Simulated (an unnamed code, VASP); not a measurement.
# Pa (I4/mmm) in two plane-wave programs

Aim: how closely do two programs agree when they are given the same cell, functional and k mesh? The cell is taken from a series of runs on this material, whose earlier steps may have relaxed, scaled, displaced or heated it; both programs get it as it stands.

Calculated with the unnamed code; plane waves, with VASP 6.6.1 beside it; HSE06.

**1. Starting point**

The structure is tetragonal, space group I4/mmm (No. 139). The conventional cell has a = 3.936 Å, b = 3.936 Å, c = 3.196 Å, α = 90.00°, β = 90.00°, γ = 90.00°. Pa has 10 Pa at 3.20 to 3.21 Å nearest.

Coordinates:

```xyz
1
Lattice="-1.9682 1.9682 1.5979 1.9682 -1.9682 1.5979 1.9682 1.9682 -1.5979" Properties=species:S:1:pos:R:3 pbc="T T T"
Pa    0.0000    0.0000    0.0000
```

**2. VASP: single point, HSE06**

With cell and atoms fixed, the geometry can't cause a difference; cores, projectors, grids and the points listed under the comparison can.

Lines of VASP's logs that name or quote its potential files are left out.

The run reads the wave functions of an earlier VASP run, which isn't shown here.

Input file INCAR:

```
SYSTEM = Pa
PREC = Accurate
ENCUT = 400
EDIFF = 1E-06
NELM = 100
ISMEAR = -1
SIGMA = 0.05
LREAL = .FALSE.
ALGO = Normal
LHFCALC = .TRUE.
AEXX = 0.25
GGA = PE
HFSCREEN = 0.208
LASPH = .TRUE.
NBANDS = 12
PRECFOCK = Fast
LORBIT = 11
LWAVE = .FALSE.
LCHARG = .FALSE.
KPAR = 8
ISIF = 2
```

Input file POSCAR:

```
Pa
1.0
   -1.9681611225      1.9681611225      1.5979166540
    1.9681611225     -1.9681611225      1.5979166540
    1.9681611225      1.9681611225     -1.5979166540
Pa
1
Direct
    0.0000000000      0.0000000000      0.0000000000
```

Input file KPOINTS:

```
Automatic mesh
0
Gamma
9 9 9
0 0 0
```

The projector-augmented-wave data sets are Pa (PBE family, release 64).

Launch:

```bash
$ mpirun -np 8 vasp_std
```

Numbers of over 12 decimals in the logs are rounded to 6 here.

What it wrote:

```text
[banner, memory and clock lines left out]
running    8 mpi-ranks, on    1 nodes
 distrk:  each k-point on    1 cores,    8 groups
 distr:  one band on    1 cores,    1 groups

 POSCAR found type information on POSCAR Pa
 POSCAR found :  1 types and       1 ions
|                                                                             |
|           W    W    AA    RRRRR   N    N  II  N    N   GGGG   !!!           |
|           W    W   A  A   R    R  NN   N  II  NN   N  G    G  !!!           |
|           W    W  A    A  R    R  N N  N  II  N N  N  G       !!!           |
|           W WW W  AAAAAA  RRRRR   N  N N  II  N  N N  G  GGG   !            |
|           WW  WW  A    A  R   R   N   NN  II  N   NN  G    G                |
|           W    W  A    A  R    R  N    N  II  N    N   GGGG   !!!           |
|                                                                             |
|     For optimal performance we recommend to set                             |
|       NCORE = 2 up to number-of-cores-per-socket                            |
|     NCORE specifies how many cores store one orbital (NPAR=cpu/NCORE).      |
|     This setting can greatly improve the performance of VASP for DFT.       |
|     The default, NCORE=1 might be grossly inefficient on modern             |
|     multi-core architectures or massively parallel machines. Do your        |
|     Unfortunately you need to use the default for GW and RPA                |
|     calculations (for HF NCORE is supported but not extensively tested      |
|     yet).                                                                   |
|                                                                             |

 LDA part: xc-table for (Slater+PW92), standard interpolation
 found WAVECAR, reading the header
 POSCAR, INCAR and KPOINTS ok, starting setup
 FFT: planning ... GRIDC
 FFT: planning ... GRID_SOFT
 FFT: planning ... GRID
 reading WAVECAR
 the WAVECAR file was read successfully
 initial charge from wavefunction
 entering main loop
       N       E                     dE             d eps       ncg     rms          rms(c)
DAV:   1    -0.106860769983E+02   -0.10686E+02   -0.20605E+00  2840   0.124E+01    0.652E+00
DAV:   2    -0.106326849633E+02    0.53392E-01   -0.21269E-01  2744   0.375E+00    0.502E+00
DAV:   3    -0.106198215544E+02    0.12863E-01   -0.98847E-02  2556   0.281E+00    0.311E+00
DAV:   4    -0.106225059466E+02   -0.26844E-02   -0.12461E-02  2944   0.954E-01    0.182E+00
DAV:   5    -0.106223703317E+02    0.13561E-03   -0.54649E-04  2836   0.203E-01    0.107E+00
DAV:   6    -0.106222596005E+02    0.11073E-03   -0.36261E-04  2892   0.161E-01    0.629E-01
DAV:   7    -0.106222614691E+02   -0.18686E-05   -0.67982E-05  3144   0.595E-02    0.375E-01
DAV:   8    -0.106222625692E+02   -0.11001E-05   -0.89977E-06  2944   0.172E-02    0.222E-01
DAV:   9    -0.106222633723E+02   -0.80312E-06   -0.24382E-06  2352   0.131E-02
   1 F= -.10622263E+02 E0= -.10616562E+02  d E =-.114018E-01
```

Parts of OUTCAR (step 2):

```text
ion  position               nearest neighbor table
   1  0.000  0.000  0.000-

  LATTYP: Found a body centered tetragonal cell.
 ALAT       =     3.9363222450
 C/A-ratio  =     0.8118830495

 Subroutine GETGRP returns: Found 16 space group operations
 (whereof 16 operations were pure point group operations)

The static configuration has the point symmetry D_4h.

 Found     75 irreducible k-points:

   k-points           NKPTS =     75   k-points in BZ     NKDIM =    729   number of bands    NBANDS=     12

   dimension x,y,z NGX =    24 NGY =   24 NGZ =   24
   dimension x,y,z NGXF=    48 NGYF=   48 NGZF=   48

   ENCUT  =  400.0 eV  29.40 Ry    5.42 a.u.   5.23  5.23  5.23*2*pi/ulx,y,z

   NELECT =      13.0000    total number of electrons

 k-points in reciprocal lattice and weights: Automatic mesh
   0.00000000  0.00000000  0.00000000       0.001
   0.11111111  0.00000000  0.00000000       0.011
   0.22222222  0.00000000 -0.00000000       0.011
   0.33333333 -0.00000000  0.00000000       0.011
   0.44444444  0.00000000 -0.00000000       0.011
   0.11111111  0.11111111  0.00000000       0.011
   0.22222222  0.11111111 -0.00000000       0.022
   0.33333333  0.11111111 -0.00000000       0.022
   0.44444444  0.11111111  0.00000000       0.022
[...]
-0.44444444  0.44444444  0.44444444       0.005
  -0.44444444 -0.44444444  0.44444444       0.003

  exchange ACFDT corr.  =         0.00000000  see jH, gK, PRB 81, 115126

 average (electrostatic) potential at core
       1 -79.6042

 E-fermi :  13.0828

 k-point     1 :       0.0000    0.0000    0.0000
  band No.  band energies     occupation
    ...
      4      -4.9394      2.00000
      5       7.6017      2.00000
      6      12.5888      1.99990
      7      12.6258      1.99979
      8      12.6258      1.99979
      9      14.5235      0.00000
     10      15.8417      0.00000
     11      15.8500      0.00000
     12      15.8500      0.00000

 k-point     2 :       0.1111    0.0000    0.0000
  band No.  band energies     occupation
    ...
      3      -5.7384      2.00000
      4      -5.3179      2.00000
      5       8.5495      2.00000
      6      12.0927      2.00000
      7      12.2930      2.00000
      8      13.1738      0.27903
      9      14.3503      0.00000
     10      15.6255      0.00000
     11      15.6859      0.00000
     12      15.8072      0.00000

 k-point     3 :       0.2222    0.0000   -0.0000
  band No.  band energies     occupation
    ...
      3      -6.1274      2.00000
      4      -5.6237      2.00000
      5       9.7933      2.00000
      6      11.4335      2.00000
      7      12.5671      1.99993
      8      13.8974      0.00000
      9      14.0521      0.00000
     10      15.2722      0.00000
     11      15.6662      0.00000
     12      15.8384      0.00000

  Total        0.1815364      0.1815364      0.2835136      0.0000000     -0.0000000      0.0000000
  in kB       11.7473221     11.7473221     18.3463226      0.0000000     -0.0000000      0.0000000
  external PRESSURE =      13.9469889 kB  Pullay stress =       0.0000000 kB

  energy-cutoff  :      400.00
  volume of cell :       24.76
      direct lattice vectors                 reciprocal lattice vectors
    -1.968161122  1.968161122  1.597916654     0.000000000  0.254044242  0.312907434
     1.968161122 -1.968161122  1.597916654     0.254044242  0.000000000  0.312907434
     1.968161122  1.968161122 -1.597916654     0.254044242  0.254044242  0.000000000

 POSITION                                       TOTAL-FORCE (eV/Angst)
 -----------------------------------------------------------------------------------
      0.00000      0.00000      0.00000         0.000000      0.000000      0.000000
 -----------------------------------------------------------------------------------
    total drift:                               -0.000001     -0.000001     -0.000001

  FREE ENERGIE OF THE ION-ELECTRON SYSTEM (eV)
  ---------------------------------------------------
  free  energy   TOTEN  =       -10.6222633723 eV

  energy  without entropy=      -10.6108615771  energy(sigma->0) =      -10.61656247

 total charge
# of ion       s       p       d       f       tot
--------------------------------------------------
    1        2.261   5.840   1.852   1.080  11.032

[... 3 further parts left out ...]
```

The run ends at a pressure of 1.39 GPa.

**3. The unnamed code: single point, HSE06**

The unnamed code runs on its default PAW (the set named soft_2) files.

The same cell, functional, mesh and smearing now go to the unnamed code.

Input file input.yaml:

```yaml
crystal:
  lattice:
    - [-1.9681611225, 1.9681611225, 1.597916654]
    - [1.9681611225, -1.9681611225, 1.597916654]
    - [1.9681611225, 1.9681611225, -1.597916654]
  atoms:
    - { symbol: Pa, position: [0.0, 0.0, 0.0] }
basis:
  ecutwfc: 420
  xc_grid: 2
hamiltonian:
  xc: hse06
kpoints:
  mp_grid: { grid: [9, 9, 9] }
scf:
  occupations: { method: fermi_dirac, width: 0.05 }
  max_iter: 150
output:
  forces: true
  stress: true
checkpoint:
  write: "../hse06.run"
  compress: false
  write_wavefunctions: false
  write_every: 100000
```

Launch:

```bash
$ dft run input.yaml --threads 2 --pin off --max-ram 5652MiB --backend cpu --events-out ev --progress --plain --runs-dir out
```

What it wrote:

```text
Warning: output.stress: scf.convergence.dr2_threshold = 1e-7 eV (the SCF's general default) is looser than the 1e-10 eV advised for a printed stress (1e-10 eV for each atom of the cell: 1). What an SCF threshold leaves in a stress goes as its square root, and in the free energy as the threshold itself, and one threshold admits the most on a small cell: [figures from the program's tests cut] Set scf.convergence.dr2_threshold to 1e-10 eV or tighter. The threshold is an SCF's pass mark: one that does not reach it within its budget of iterations ends unconverged, or closes short of it on a stop that the run arms, and scf.convergence.dr2_threshold's page says what that costs each kind of run
Warning: output.stress: scf.exx.energy_threshold = 1e-6 eV is looser than the 1e-8 eV advised for a stress under a hybrid functional (1e-8 eV for each atom of the cell: 1). Every SCF of the exchange loop can meet its threshold on dr2 while the loop round them stops early: no threshold on dr2 bounds what that leaves in the stress. Set scf.exx.energy_threshold to 1e-8 eV or tighter. The threshold is the loop's pass mark: a loop that does not reach it within its budget of cycles ends unconverged, and scf.exx.energy_threshold's page has the law
band count auto-derived: 16 (N_el = 13.0; filled up to band 7; 11 by the electrons, moments and atoms)
Engine: dft, aarch64-unknown-linux-gnu
Pseudopotentials: kind: paw
Pseudopotential: Pa, paw, valence charge 13, recommended cutoff 420 eV (normal), Pa.paw
Functional definition: HSE06
  parameter a = 0.25
  parameter omega = 0.11/bohr
  exchange = pbe_x - a*pbe_x_sr(omega) + a*exact_x_sr(omega)
  correlation = pbe_c
Crystal: 1 atoms, lattice volume = 24.759 Å³
Basis set: ecut = 420 eV, 513 PW (Γ), exchange–correlation on 48×48×48 points (8 copies of the dense FFT grid, shifted against one another)
Bands: 16, of which v1, the nominal top of the filled ones, is band 7 counted from 1 (6 counted from 0)
Symmetry: 16 space group operations
Space group: I4/mmm (ITA 139), of the structure as read, at distance tolerance 2.9e-5 Å
k-points: 75 of 729
Non-local potential: Pa, projectors of the file, l = 0: 3, l = 1: 2, l = 2: 2, l = 3: 3
PAW form: soft (Blöchl's): semilocal exchange-correlation on the pseudo side does not see the compensation charge
PAW frozen core: Pa, regenerated for the run's functional, and the local potential with it (the file was generated under x = pbe(κ = 0.804, μ = 0.219515), c = pbe(β = 0.066725))
PAW one-centre angular grid: Pa, 590 points (default); XC on 64 Gauss nodes
Initial density: superposition of atomic densities (neutral atoms: chi_scale 0, normalization atom), corrected by the library's trained network
Initial wavefunctions: pseudopotential atomic-orbital guess
Functional: x = pbe(κ = 0.804, μ = 0.219515), c = pbe(β = 0.066725), warm-up for x = pbe(κ = 0.804, μ = 0.219515) + 0.25 (exact − pbe) at short range (hse, ω = 0.207870 Å⁻¹), c = pbe(β = 0.066725); HSE06 as pw.x's `hse` composes it (authors' and Libxc's form: `xc: wpbeh`)
SCF iter   1: F=—  HF=-13647.801396 eV  |F-HF|=—  |Δ(HF+E_count)|=         —  Δρ=1.16e-2  dr2=1.41e-2  ethr=1.77e-3  ⟨swp⟩=5.3  Hψ=5056  notcnv=0
preconditioner: auto → none  [metal: Δε(μ)=0.015 eV  Ē_g=13.440 eV  σ=0.050 eV  W_gap=0.07  n_scr=4 (ndim 8)  ℏωp=24.8 eV  f_vac=0.000  D(μ)=2.75/eV (n_scr^D=34)  sad-step TF]
SCF iter   2: F=—  HF=-13647.805206 eV  |F-HF|=—  |Δ(HF+E_count)|=   3.81e-3  Δρ=7.22e-3  dr2=6.88e-3  ethr=1.08e-4  ⟨swp⟩=2.5  Hψ=2327  notcnv=0  defer=14
iter 3 solved again at ethr=6.76e-7 eV; its pass at ethr=5.29e-5 eV (dr2=8.78e-5 eV) is discarded
SCF iter   3: F=—  HF=-13647.806238 eV  |F-HF|=—  |Δ(HF+E_count)|=   1.03e-3  Δρ=5.19e-4  dr2=6.43e-5  ethr=6.76e-7  ⟨swp⟩=4.1  Hψ=5102  notcnv=0
eigensolver tolerance schedule: the retry pair's looser diagonalisation over-reported the residual by 0.37 of it (diagonalisation noise at 0.37 of the residual, at the tolerance the schedule requests for it); recorded, not acted on — ethr = c·dr2/N_el stays at c = 1.0e-1
SCF iter   4: F=—  HF=-13647.806232 eV  |F-HF|=—  |Δ(HF+E_count)|=   5.52e-6  Δρ=2.52e-4  dr2=1.53e-5  ethr=4.94e-7  ⟨swp⟩=2.9  Hψ=1821  notcnv=0
SCF iter   5: F=—  HF=-13647.806228 eV  |F-HF|=—  |Δ(HF+E_count)|=   4.66e-6  Δρ=3.46e-5  dr2=8.38e-8  ethr=1.18e-7  ⟨swp⟩=2.0  Hψ=3673  notcnv=0
SCF iter   6: F=—  HF=-13647.806228 eV  |F-HF|=—  |Δ(HF+E_count)|=   1.88e-7  Δρ=8.40e-6  dr2=1.29e-8  ethr=6.44e-10  ⟨swp⟩=4.4  Hψ=2704  notcnv=0
SCF iter   7: F=-13647.806228 eV  HF=-13647.806228 eV  |F-HF|=3.46e-11  |Δ(HF+E_count)|=   1.40e-9  Δρ=6.97e-7  dr2=7.42e-11  ethr=9.90e-11  ⟨swp⟩=3.0  Hψ=1852  notcnv=0
SCF 1 converged in 7 iterations: F = -13647.806228 eV  dr2 = 7.42e-11
  greatest PAW one-centre occupation: 0.985 electrons in one spin orbital (limit 2), on the Pa atom at site 0 (counted from 0), in its partial waves of l = 0
Initial density: handed on by an earlier stage of this run
Initial wavefunctions: those handed on with the density
Functional: x = pbe(κ = 0.804, μ = 0.219515) + 0.25 (exact − pbe) at short range (hse, ω = 0.207870 Å⁻¹), c = pbe(β = 0.066725); HSE06 as pw.x's `hse` composes it (authors' and Libxc's form: `xc: wpbeh`)
Exchange kernel: α = 0.2500, screened, ω = 0.2079 Å⁻¹, Wigner–Seitz truncation, v(0) = 1046.9220 eV·Å³, q-mesh 9×9×9, nearest image of the exchange supercell L = 28.76 Å, pair-density grid 15×15×15, without the augmentation charges, whose exchange is taken in its separable form by FFT convolution over the k-point mesh (sized by the pseudopotential files, 18×20×20 at the most), smooth part of the exact exchange by density-matrix convolution
Frozen-core exchange: fock
iter 1 solved again at ethr=3.07e-3 eV; its pass at ethr=1.00e-1 eV (dr2=3.99e-1 eV) is discarded
SCF iter   1: F=—  HF=-13648.697806 eV  |F-HF|=—  |Δ(HF+E_count)|=         —  Δρ=3.82e-2  dr2=4.55e-1  ethr=3.07e-3  ⟨swp⟩=3.5  Hψ=5061  notcnv=0
preconditioner: auto → none  [metal: Δε(μ)=0.021 eV  Ē_g=15.595 eV  σ=0.050 eV  W_gap=0.10  n_scr=4 (ndim 8)  ℏωp=24.8 eV  f_vac=0.000  D(μ)=1.31/eV (n_scr^D=12)]
[...]
SCF iter   3: F=—  HF=-13648.584907 eV  |F-HF|=—  |Δ(HF+E_count)|=   2.56e-2  Δρ=4.21e-3  dr2=2.94e-3  ethr=7.93e-5  ⟨swp⟩=4.0  Hψ=3704  notcnv=0
SCF iter   4: F=—  HF=-13648.584519 eV  |F-HF|=—  |Δ(HF+E_count)|=   3.88e-4  Δρ=1.74e-3  dr2=4.22e-4  ethr=1.73e-5  ⟨swp⟩=2.1  Hψ=2203  notcnv=0
SCF iter   5: F=—  HF=-13648.585765 eV  |F-HF|=—  |Δ(HF+E_count)|=   1.25e-3  Δρ=8.02e-4  dr2=1.76e-4  ethr=1.65e-6  ⟨swp⟩=3.0  Hψ=2021  notcnv=0
SCF iter   6: F=-13648.585728 eV  HF=-13648.585728 eV  |F-HF|=3.73e-7  |Δ(HF+E_count)|=   3.63e-5  Δρ=5.16e-5  dr2=7.05e-6  ethr=1.14e-6  ⟨swp⟩=3.0  Hψ=1946  notcnv=0
SCF 2 stopped early in 6 iterations: F = -13648.585728 eV  dr2 = 7.05e-6
  greatest PAW one-centre occupation: 0.986 electrons in one spin orbital (limit 2), on the Pa atom at site 0 (counted from 0), in its partial waves of l = 0
hybrid outer 1: dexx = +3.131e-2 eV, tail = 1.11e-4 eV
Exchange kernel: α = 0.2500, screened, ω = 0.2079 Å⁻¹, Wigner–Seitz truncation, v(0) = 1046.9220 eV·Å³, q-mesh 9×9×9, nearest image of the exchange supercell L = 28.76 Å, pair-density grid 15×15×15, without the augmentation charges, whose exchange is taken in its separable form by FFT convolution over the k-point mesh (sized by the pseudopotential files, 18×20×20 at the most), smooth part of the exact exchange by density-matrix convolution
Frozen-core exchange: fock
SCF iter   1: F=—  HF=-13648.585940 eV  |F-HF|=—  |Δ(HF+E_count)|=         —  Δρ=3.66e-4  dr2=3.49e-5  ethr=4.29e-6  ⟨swp⟩=3.3  Hψ=2628  notcnv=0
preconditioner: auto → none  [metal: Δε(μ)=0.049 eV  Ē_g=15.384 eV  σ=0.050 eV  W_gap=0.24  n_scr=4 (ndim 8)  ℏωp=24.8 eV  f_vac=0.000  D(μ)=1.43/eV (n_scr^D=16)]
SCF iter   2: F=—  HF=-13648.585936 eV  |F-HF|=—  |Δ(HF+E_count)|=   3.84e-6  Δρ=6.74e-5  dr2=1.68e-6  ethr=2.36e-7  ⟨swp⟩=3.7  Hψ=2153  notcnv=0
SCF iter   3: F=—  HF=-13648.585942 eV  |F-HF|=—  |Δ(HF+E_count)|=   5.56e-6  Δρ=5.78e-5  dr2=9.47e-7  ethr=4.11e-9  ⟨swp⟩=4.0  Hψ=3123  notcnv=0
SCF iter   4: F=—  HF=-13648.585942 eV  |F-HF|=—  |Δ(HF+E_count)|=   2.34e-7  Δρ=9.12e-6  dr2=1.12e-7  ethr=4.11e-9  ⟨swp⟩=2.7  Hψ=1797  notcnv=0
SCF iter   5: F=—  HF=-13648.585942 eV  |F-HF|=—  |Δ(HF+E_count)|=   3.67e-7  Δρ=1.06e-5  dr2=2.50e-8  ethr=1.39e-10  ⟨swp⟩=4.1  Hψ=3872  notcnv=0
SCF iter   6: F=-13648.585942 eV  HF=-13648.585942 eV  |F-HF|=1.68e-9  |Δ(HF+E_count)|=   2.96e-8  Δρ=3.74e-6  dr2=3.52e-9  ethr=1.21e-10  ⟨swp⟩=2.3  Hψ=1749  notcnv=0  defer=12
SCF 3 converged in 6 iterations: F = -13648.585942 eV  dr2 = 3.52e-9
  Residual-converged pass: ⟨swp⟩=3.3  Hψ=2197  notcnv=0  max |occ|·‖R‖ = 2.4e-6 eV (tolerance 2.4e-6 eV)  dr2=3.36e-9  dr2_onsite=6.16e-10  max |Δocc| = 5.6e-10
hybrid outer 2: dexx = +7.722e-6 eV, tail = 5.44e-8 eV, Δε = 1.63e-2 eV (about 4.32e-4 eV left of the loop's levels)
hybrid SCF converged: 2 outer / 12 inner (+7 warm-up), last move |dexx| = 7.72e-6 eV, tail = 5.44e-8 eV
Stability not checked: this state was not tested for a lower state beside it, because the functional holds exact exchange (a hybrid, or Hartree-Fock), whose exchange loop this test does not read (fock_operator; see scf.lower_state_search)
Free energy (F): -13648.585942 eV
Frozen-core exchange: fock
Harris-Foulkes:  -13648.585942 eV  (|F-HF|=1.68e-9)
Internal energy: -13648.574014 eV  (E = F + TS)
E sigma→0 (E₀):  -13648.579978 eV
Entropy (-TS):   -0.011928 eV (-11.928 meV/atom)
Fermi energy:    20.393913 eV
--- Per-component energies (eV) ---
  E_band       = 44.677721
  E_kinetic    = 252.401817
  E_local      = -269.536915  (includes V_loc(G=0)·N_el)
  E_nonlocal   = 179.493812
  E_hartree    = 87.323597
  E_xc         = -191.772435
  E_vxc        = -147.269107  (∫ρ·V_xc dr)
  E_exx        = -25.278159  (= α·E_x^exact, valence–valence)
  E_paw        = -12477.367601  (= ΣΔE_a)
  E_vpaw       = -94.503831  (= ΣTr[D̂ρ^β])
  E_aug_tail   = 0.000003  (compensation charges beyond the density's cutoff)
  E_ewald      = -1203.619468
  E_core_change = -0.218666  (= ΣΔE_core)
  E_smearing   = -0.011928  (= −TS)
  E_closure    = 0.000001  (closes the sum)
  Σ components = -13648.585942   (vs F -13648.585942, Δ=-1.82e-12)
--- Forces (eV/Å), atoms counted from 1 ---
  atom   1  Pa     0.00000000    -0.00000000     0.00000000
  max |Σ_I F_I| component: 4.93e-32 eV/Å
--- Stress (GPa, compression-positive) ---
        0.648497       0.000000       0.000000
        0.000000       0.648497       0.000000
       -0.000000       0.000000       1.054253
  P = ⅓ Tr σ = 0.7837 GPa (7.837 kbar)
--- Band table (eV; the first three rows and the last of 75) ---
  k-point 0: bands = [... 3 lower, 2.4408, 14.9365, 19.8811, 19.8811, 19.9655, 21.7837, 23.0935, 23.0935]
  k-point 1: bands = [... 3 lower, 2.3354, 15.6606, 19.4051, 19.8532, 20.6914, 21.7945, 22.9419, 23.0757]
  k-point 2: bands = [... 3 lower, 2.0772, 16.6922, 19.6660, 19.7944, 21.5747, 21.8217, 22.7773, 23.0917]
  k-point 74: bands = [... 3 lower, 0.7428, 15.7160, 16.3875, 21.7533, 22.0539, 22.1050, 22.7381, 23.3360]
  guard bands above this table: 5 of the run's 16 bands. The solve was not asked for them (output.publish_guard_bands: true or output.eigenvalues: true publishes all)
```

Wall time 3.8 min (2 threads of Arm Neoverse V2, overloaded host).

The run ends at a pressure of 0.78 GPa.

**4. Comparison**

Known differences besides the potentials themselves: exact exchange at q = 0 is treated differently, which shows on coarse meshes; VASP keeps PBE cores, the unnamed code makes them for the functional; the cutoff is 420 eV in the unnamed code and 400 eV in VASP; VASP takes a coarser grid for exact exchange (PRECFOCK = Fast). Total energies have different zeros and are not compared.

Compared:

```tsv
quantity	unnamed code	VASP	difference
pressure (GPa)	0.78	1.39	-0.61
```

**5. What came out**

- difference in pressure (single point, HSE06): -0.61 GPa

The difference in pressure is -0.61 GPa (single point, HSE06), within the 1 GPa picked in this series as the mark of a large difference. Such differences can come from data sets, numerical settings and the points named under the comparisons, not from the functional's error against experiment.

[Lines on the potential files, build, host, timing and source positions are cut from VASP's logs without a mark.]

[Logs are printed without paths, hosts, clocks, repeated set-up lines and the standing remarks that a program may print on its own settings, such as how far it seeks lower states.]

[Hosts, paths, dates, database ids (printed as entryN), source tags and the programs' standing remarks are cut or masked in the printed files.]

[VASP runs that did not converge can be left out without a line of their own.]
